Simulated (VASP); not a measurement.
# Si11PN16 (a cell with a defect) in VASP: single point with LDA

Aim: the single point of Si11PN16 (a cell with a defect) with LDA.

Everything below comes from runs of VASP 6.6.1. Logs are shortened: lines on timing, memory, paths and dates and some standing lists are left out, and cuts for length are marked.

### Step 1. The cell of the first run

The cell holds a defect, 28 atoms: a = 7.663 Å, b = 7.663 Å, c = 5.852 Å, α = 90.00°, β = 90.00°, γ = 120.00°.

### Step 2. Single point, LDA

The input, INCAR:

```
SYSTEM = Si11PN16
PREC = Accurate ; ENCUT = 520
EDIFF = 1E-6 ; ISMEAR = -1
SIGMA = 0.01 ; LREAL = .False.
LASPH = .True. ; NELM = 120
ALGO = Normal ; ISIF = 2
LWAVE = .False. ; LCHARG = .False.
NBANDS = 84 ; NELECT = 128.0
GGA_COMPAT = .False.
```

The input, KPOINTS:

```
Automatic mesh
0
Gamma
  1 1 1
  0.25 0.25 0.25
```

The input, POSCAR:

```
Si11PN16
1.0
    7.6633883346      0.0000000000      0.0000000000
   -3.8316941673      6.6366889768      0.0000000000
    0.0000000000      0.0000000000      5.8522779955
Si N P
11 16 1
Direct
    0.2335763467      0.8280963223      0.3740063215
    0.4138610871      0.2334445504      0.1272215209
    0.8279930929      0.5977564750      0.1269789592
    0.1752428365      0.4097065774      0.3777082574
    0.5956228708      0.7705121800      0.3743229926
    0.7725351990      0.1753714021      0.1260409533
    0.2333825720      0.8280306400      0.8774378646
    0.8256575707      0.5980291355      0.6267551275
    0.1751711245      0.4097246833      0.8718907397
    0.5956756697      0.7707342886      0.8746547723
    0.7666089266      0.1715809829      0.6257597309
    0.3349180783      0.6695910100      0.3739868668
    0.6721890918      0.3363033175      0.1295149186
    0.9711781702      0.6714363294      0.3789775252
    0.2995604274      0.9733876533      0.1261184870
    0.6683562165      0.6988101059      0.1246031861
    0.3352429506      0.3003500962      0.3876948385
    0.0372683432      0.3279419391      0.1247575026
    0.7002515452      0.0313298383      0.3750399358
    0.3348754630      0.6697031338      0.8702491610
    0.6576419060      0.3305084325      0.6286646001
    0.9708632641      0.6708121077      0.8752023857
    0.3050066090      0.9818065414      0.6261910933
    0.6702941125      0.7019321026      0.6247085270
    0.3352669455      0.3001280811      0.8660557862
    0.0284539192      0.3326701872      0.6246110400
    0.7004514229      0.0316427882      0.8760686407
    0.4086392093      0.2328157629      0.6270291068
```

Potentials or basis: VASP PAW LDA potentials, release 64 (Si, N, P).

The run is started by

```bash
$ cat potpaw_LDA.64/Si/POTCAR potpaw_LDA.64/N/POTCAR potpaw_LDA.64/P/POTCAR > POTCAR
$ mpirun -np 1 vasp_std > vasp.out
```

OUTCAR:

```text
SYSTEM = Si11PN16
   PREC = Accurate
   ENCUT = 520
   EDIFF = 1E-6
   ISMEAR = -1
   LREAL = .False.
   LASPH = .True.
   NELM = 120
   ISIF = 2
   NELECT = 128.0

 ion  position               nearest neighbor table
   1  0.234  0.828  0.374-  12 1.74  15 1.74  14 1.75  23 1.79   7 2.91   7 2.95   4 3.01   5 3.02
                             2 3.06   3 3.06   8 3.09
   2  0.414  0.233  0.127-  13 1.73  15 1.73  17 1.81  25 1.81  28 2.93  28 2.93   6 3.00   3 3.00
                             1 3.06   7 3.07   4 3.13   9 3.14
   3  0.828  0.598  0.127-  16 1.74  13 1.75  22 1.75  14 1.75   8 2.92   8 2.93   2 3.00   6 3.05
                             5 3.06   1 3.06   7 3.07  10 3.08
   4  0.175  0.410  0.378-  12 1.74  26 1.74  18 1.74  17 1.80   9 2.89   9 2.96   1 3.01   5 3.02
                             6 3.06  11 3.09   2 3.13
   5  0.596  0.771  0.374-  19 1.74  12 1.74  24 1.75  16 1.75  10 2.92  10 2.93   4 3.02   1 3.02
                            11 3.05   8 3.06   6 3.06   3 3.06
   6  0.773  0.175  0.126-  19 1.74  27 1.75  13 1.75  18 1.76  11 2.92  11 2.93   2 3.00   3 3.05
                             5 3.06   4 3.06  10 3.07   9 3.07
   7  0.233  0.828  0.877-  20 1.74  15 1.75  22 1.75  23 1.79   1 2.91   1 2.95   9 3.01  10 3.02
                             2 3.07   3 3.07   8 3.08
   8  0.826  0.598  0.627-  24 1.73  14 1.74  22 1.74  21 1.79   3 2.92   3 2.93  28 3.02  10 3.05
                             5 3.06  11 3.07   7 3.08   1 3.09
   9  0.175  0.410  0.872-  20 1.74  18 1.74  26 1.74  25 1.80   4 2.89   4 2.96   7 3.01  10 3.02
[... 8 lines left out ...]
  15  0.300  0.973  0.126-   2 1.73   1 1.74   7 1.75
  16  0.668  0.699  0.125-   3 1.74   5 1.75  10 1.75
  17  0.335  0.300  0.388-  28 1.68   4 1.80   2 1.81
[... 8 lines left out ...]
  26  0.028  0.333  0.625-   4 1.74   9 1.74  11 1.75
  27  0.700  0.032  0.876-  11 1.73  10 1.74   6 1.75
  28  0.409  0.233  0.627-  21 1.67  23 1.67  25 1.68  17 1.68   2 2.93   2 2.93  11 3.01   8 3.02

  LATTYP: Found a hexagonal cell.
 ALAT       =     7.6633883346
 C/A-ratio  =     0.7636671587

  Lattice vectors:

 A1 = (   7.6633883346,   0.0000000000,   0.0000000000)
 A2 = (  -3.8316941673,   6.6366889768,   0.0000000000)
 A3 = (   0.0000000000,   0.0000000000,   5.8522779955)

Analysis of symmetry for initial positions (statically):
=====================================================================
 Subroutine PRICEL returns:
 Original cell was already a primitive cell.

 Routine SETGRP: Setting up the symmetry group for a
 hexagonal supercell.

 Subroutine GETGRP returns: Found  1 space group operations
 (whereof  1 operations were pure point group operations)
 out of a pool of 24 trial point group operations.

The static configuration has the point symmetry C_1 .

Analysis of symmetry for dynamics (positions and initial velocities):
=====================================================================
 Subroutine PRICEL returns:
[... 155 lines left out ...]
   EMIN   =  10.00;   EMAX   =-10.00  energy-range for DOS
   EFERMI =   0.00;   METHOD = LEGACY
   ISMEAR =    -1;   SIGMA  =   0.01  broadening in eV -4-tet -1-fermi 0-gaus
   EFERMI_NEDOS =   21; number of points for ismear=-14 and -15
   IALGO  =     38    algorithm
   IMIX   =      4    mixing-type and parameters
     AMIX     =   0.40;   BMIX     =  1.00
     AMIX_MAG =   1.60;   BMIX_MAG =  1.00
  volume/ion in A,a.u.               =      10.63        71.74
  Fermi-wavevector in a.u.,A,eV,Ry     =   1.235698  2.335131 20.775416  1.526950
  Thomas-Fermi vector in A             =   2.370337
   LORBIT       =      0    0 simple, 1 ext, 2 COOP (PROOUT), +10 PAW based schemes
   GGA     = CA    functional components
   LHFCALC =     F    Hartree Fock is set to
   AEXX    =    0.0000 exact exchange contribution
   IVDW    =     0    specifies the selected vdW correction
   LEPSILON=     F    determine dielectric tensor
   LRPA    =     F    only Hartree local field effects (RPA)
 non-spin polarized calculation
  energy-cutoff  :      520.00
  volume of cell :      297.64
 maximum number of plane-waves:      8005
 NGX is ok and might be reduce to    60
   NGX = 29   NGY = 29   NGZ = 21

 number of electron     128.0000001 magnetization

 Free energy of the ion-electron system (eV)
  ---------------------------------------------------
  ext. energy  EPLUGINS =         0.00000000
  ---------------------------------------------------
  free energy    TOTEN  =      -258.90728088 eV

  energy without entropy =     -258.90728088  energy(sigma->0) =     -258.90728088

 E-fermi :   6.1599     XC(G=0): -11.0549

 val. band max:        5.8832129976   @ k =   0.2500   0.5000   0.2500
 cond. band min:      10.5745060815   @ k =   0.5000  -0.2500   0.2500
 fundamental gap:      4.6912930839
 Fermi energy:         6.1599372481

 k-point     1 :       0.2500    0.2500    0.2500
  band No.  band energies     occupation
      1     -12.0575      2.00000
      2     -10.6873      2.00000
      3     -10.4268      2.00000
      4     -10.0694      2.00000
      5      -9.5053      2.00000
      6      -9.3913      2.00000
[... 463 lines left out ...]
     75      12.3364      0.00000
     76      12.4707      0.00000
 [bands above 76 left out]

------------------------ aborting loop because EDIFF is reached ----------------------------------------

  FORCE on cell =-STRESS in cart. coord.  units (eV):
  Direction    XX          YY          ZZ          XY          YZ          ZX
  --------------------------------------------------------------------------------------
  -------------------------------------------------------------------------------------
  Total      -30.2361145    -28.6952307    -32.6939276      0.0589953     -0.2120288     -0.2811275
  in kB     -162.7568653   -154.4624988   -175.9869367      0.3175636     -1.1413220     -1.5132706
  external PRESSURE =    -164.4021003 kB  Pullay stress =       0.0000000 kB

 VOLUME and BASIS-vectors are now :
 -----------------------------------------------------------------------------
  energy-cutoff  :      520.00
  volume of cell :      297.64
      direct lattice vectors                 reciprocal lattice vectors
     7.663388335  0.000000000  0.000000000     0.130490581  0.075338772  0.000000000
    -3.831694167  6.636688977  0.000000000     0.000000000  0.150677545  0.000000000
     0.000000000  0.000000000  5.852277995     0.000000000  0.000000000  0.170873633

 POSITION                                       TOTAL-FORCE (eV/Angst)
 -----------------------------------------------------------------------------------
     -1.38303      5.49582      2.18879        -0.080033     -0.134142      0.030742
      2.27709      1.54930      0.74454         0.012740      0.063412     -0.025672
      4.05481      3.96712      0.74312         0.027139     -0.045147     -0.002322
     -0.22692      2.71910      2.21045        -0.032968      0.051587     -0.010445
      1.61212      5.11365      2.19064        -0.003544     -0.087953      0.018312
      5.24827      1.16389      0.73763         0.074470      0.108706     -0.039225
[... 20 lines left out ...]
      5.24659      0.21000      5.12700        -0.052801      0.089135      0.038449
      2.23948      1.54513      3.66955        -0.007357      0.108648     -0.009628
 -----------------------------------------------------------------------------------
    total drift:                                0.000120     -0.000425     -0.000386

  FREE ENERGIE OF THE ION-ELECTRON SYSTEM (eV)
  ---------------------------------------------------
  free  energy   TOTEN  =      -258.9072808813 eV

  energy  without entropy=     -258.9072808813  energy(sigma->0) =     -258.90728088
```

OSZICAR:

```text
N       E                     dE             d eps       ncg     rms          rms(c)
DAV:   1     0.570173510392E+03    0.57017E+03   -0.63422E+04  1008   0.141E+03
DAV:   2    -0.241445585241E+03   -0.81162E+03   -0.77774E+03  1280   0.285E+02
DAV:   3    -0.291434385764E+03   -0.49989E+02   -0.49658E+02  1216   0.754E+01
DAV:   4    -0.292441658597E+03   -0.10073E+01   -0.10037E+01  1328   0.107E+01
DAV:   5    -0.292461800600E+03   -0.20142E-01   -0.20118E-01  1216   0.155E+00    0.419E+01
DAV:   6    -0.259740279324E+03    0.32722E+02   -0.13254E+02  1160   0.331E+01    0.199E+01
DAV:   7    -0.259276166089E+03    0.46411E+00   -0.62850E+00  1328   0.740E+00    0.834E+00
DAV:   8    -0.258976534989E+03    0.29963E+00   -0.38692E-01  1200   0.219E+00    0.346E+00
DAV:   9    -0.258906715684E+03    0.69819E-01   -0.87166E-02  1248   0.111E+00    0.455E-01
DAV:  10    -0.258907149383E+03   -0.43370E-03   -0.13438E-02  1208   0.454E-01    0.363E-01
DAV:  11    -0.258907241526E+03   -0.92144E-04   -0.14403E-03  1240   0.139E-01    0.197E-01
DAV:  12    -0.258907272302E+03   -0.30776E-04   -0.40285E-04  1224   0.734E-02    0.401E-02
DAV:  13    -0.258907281077E+03   -0.87744E-05   -0.60412E-05  1216   0.286E-02    0.120E-02
DAV:  14    -0.258907280881E+03    0.19551E-06   -0.75220E-06  1200   0.111E-02
   1 F= -.25890728E+03 E0= -.25890728E+03  d E =-.317203E-12
```

stdout:

```text
POSCAR found type information on POSCAR SiN P
 POSCAR found :  3 types and      28 ions
 scaLAPACK will be used
 -----------------------------------------------------------------------------
|                                                                             |
|                                                                             |
|     You have a (more or less) 'large supercell' and for larger cells it     |
|     might be more efficient to use real-space projection operators.         |
|     Therefore, try LREAL= Auto in the INCAR file.                           |
|     Mind: For very accurate calculation, you might also keep the            |
|     reciprocal projection scheme (i.e. LREAL=.FALSE.).                      |
|                                                                             |
 -----------------------------------------------------------------------------

 LDA part: xc-table for (Slater(with rela. corr.)+CA(PZ))
 , standard interpolation
 POSCAR, INCAR and KPOINTS ok, starting setup
 FFT: planning ... GRIDC
 FFT: planning ... GRID_SOFT
 FFT: planning ... GRID
 WAVECAR not read
 entering main loop
 the old and the new charge density differ
 old charge density:   129.00000 new  128.00000
    0.419E+01
```

It took 3.1 min on 1 thread of Intel Xeon (Emerald Rapids), shared host; peak memory 0.38 GiB.

What came out:

```yaml
Free_energy: -258.9073 eV
Largest_force: 0.251 eV/Å
```

Forces on the atoms (eV/Å):
```
Si  -0.080 -0.134  0.031
Si   0.013  0.063 -0.026
Si   0.027 -0.045 -0.002
Si  -0.033  0.052 -0.010
Si  -0.004 -0.088  0.018
Si   0.074  0.109 -0.039
Si  -0.082 -0.129  0.032
Si   0.019 -0.041  0.018
Si  -0.020  0.044  0.008
Si  -0.004 -0.094  0.016
Si   0.075  0.136 -0.029
N   -0.028 -0.004  0.102
N   -0.005  0.004 -0.103
N    0.082  0.052 -0.094
N    0.071 -0.094 -0.040
N   -0.058  0.014  0.034
N    0.165 -0.054  0.159
N   -0.093 -0.036  0.040
N   -0.048  0.107  0.032
N   -0.022 -0.004  0.094
N   -0.121 -0.080 -0.078
N    0.096  0.079 -0.029
N    0.052  0.056 -0.026
N   -0.063 -0.011  0.026
N    0.125 -0.026 -0.216
N   -0.079 -0.072  0.054
N   -0.053  0.089  0.038
P   -0.007  0.109 -0.010
```

Caveat: the cell carries a net charge on a neutralising background, which shifts energy and pressure; the cell is charged against a uniform background, so pressure and absolute levels hang on convention.
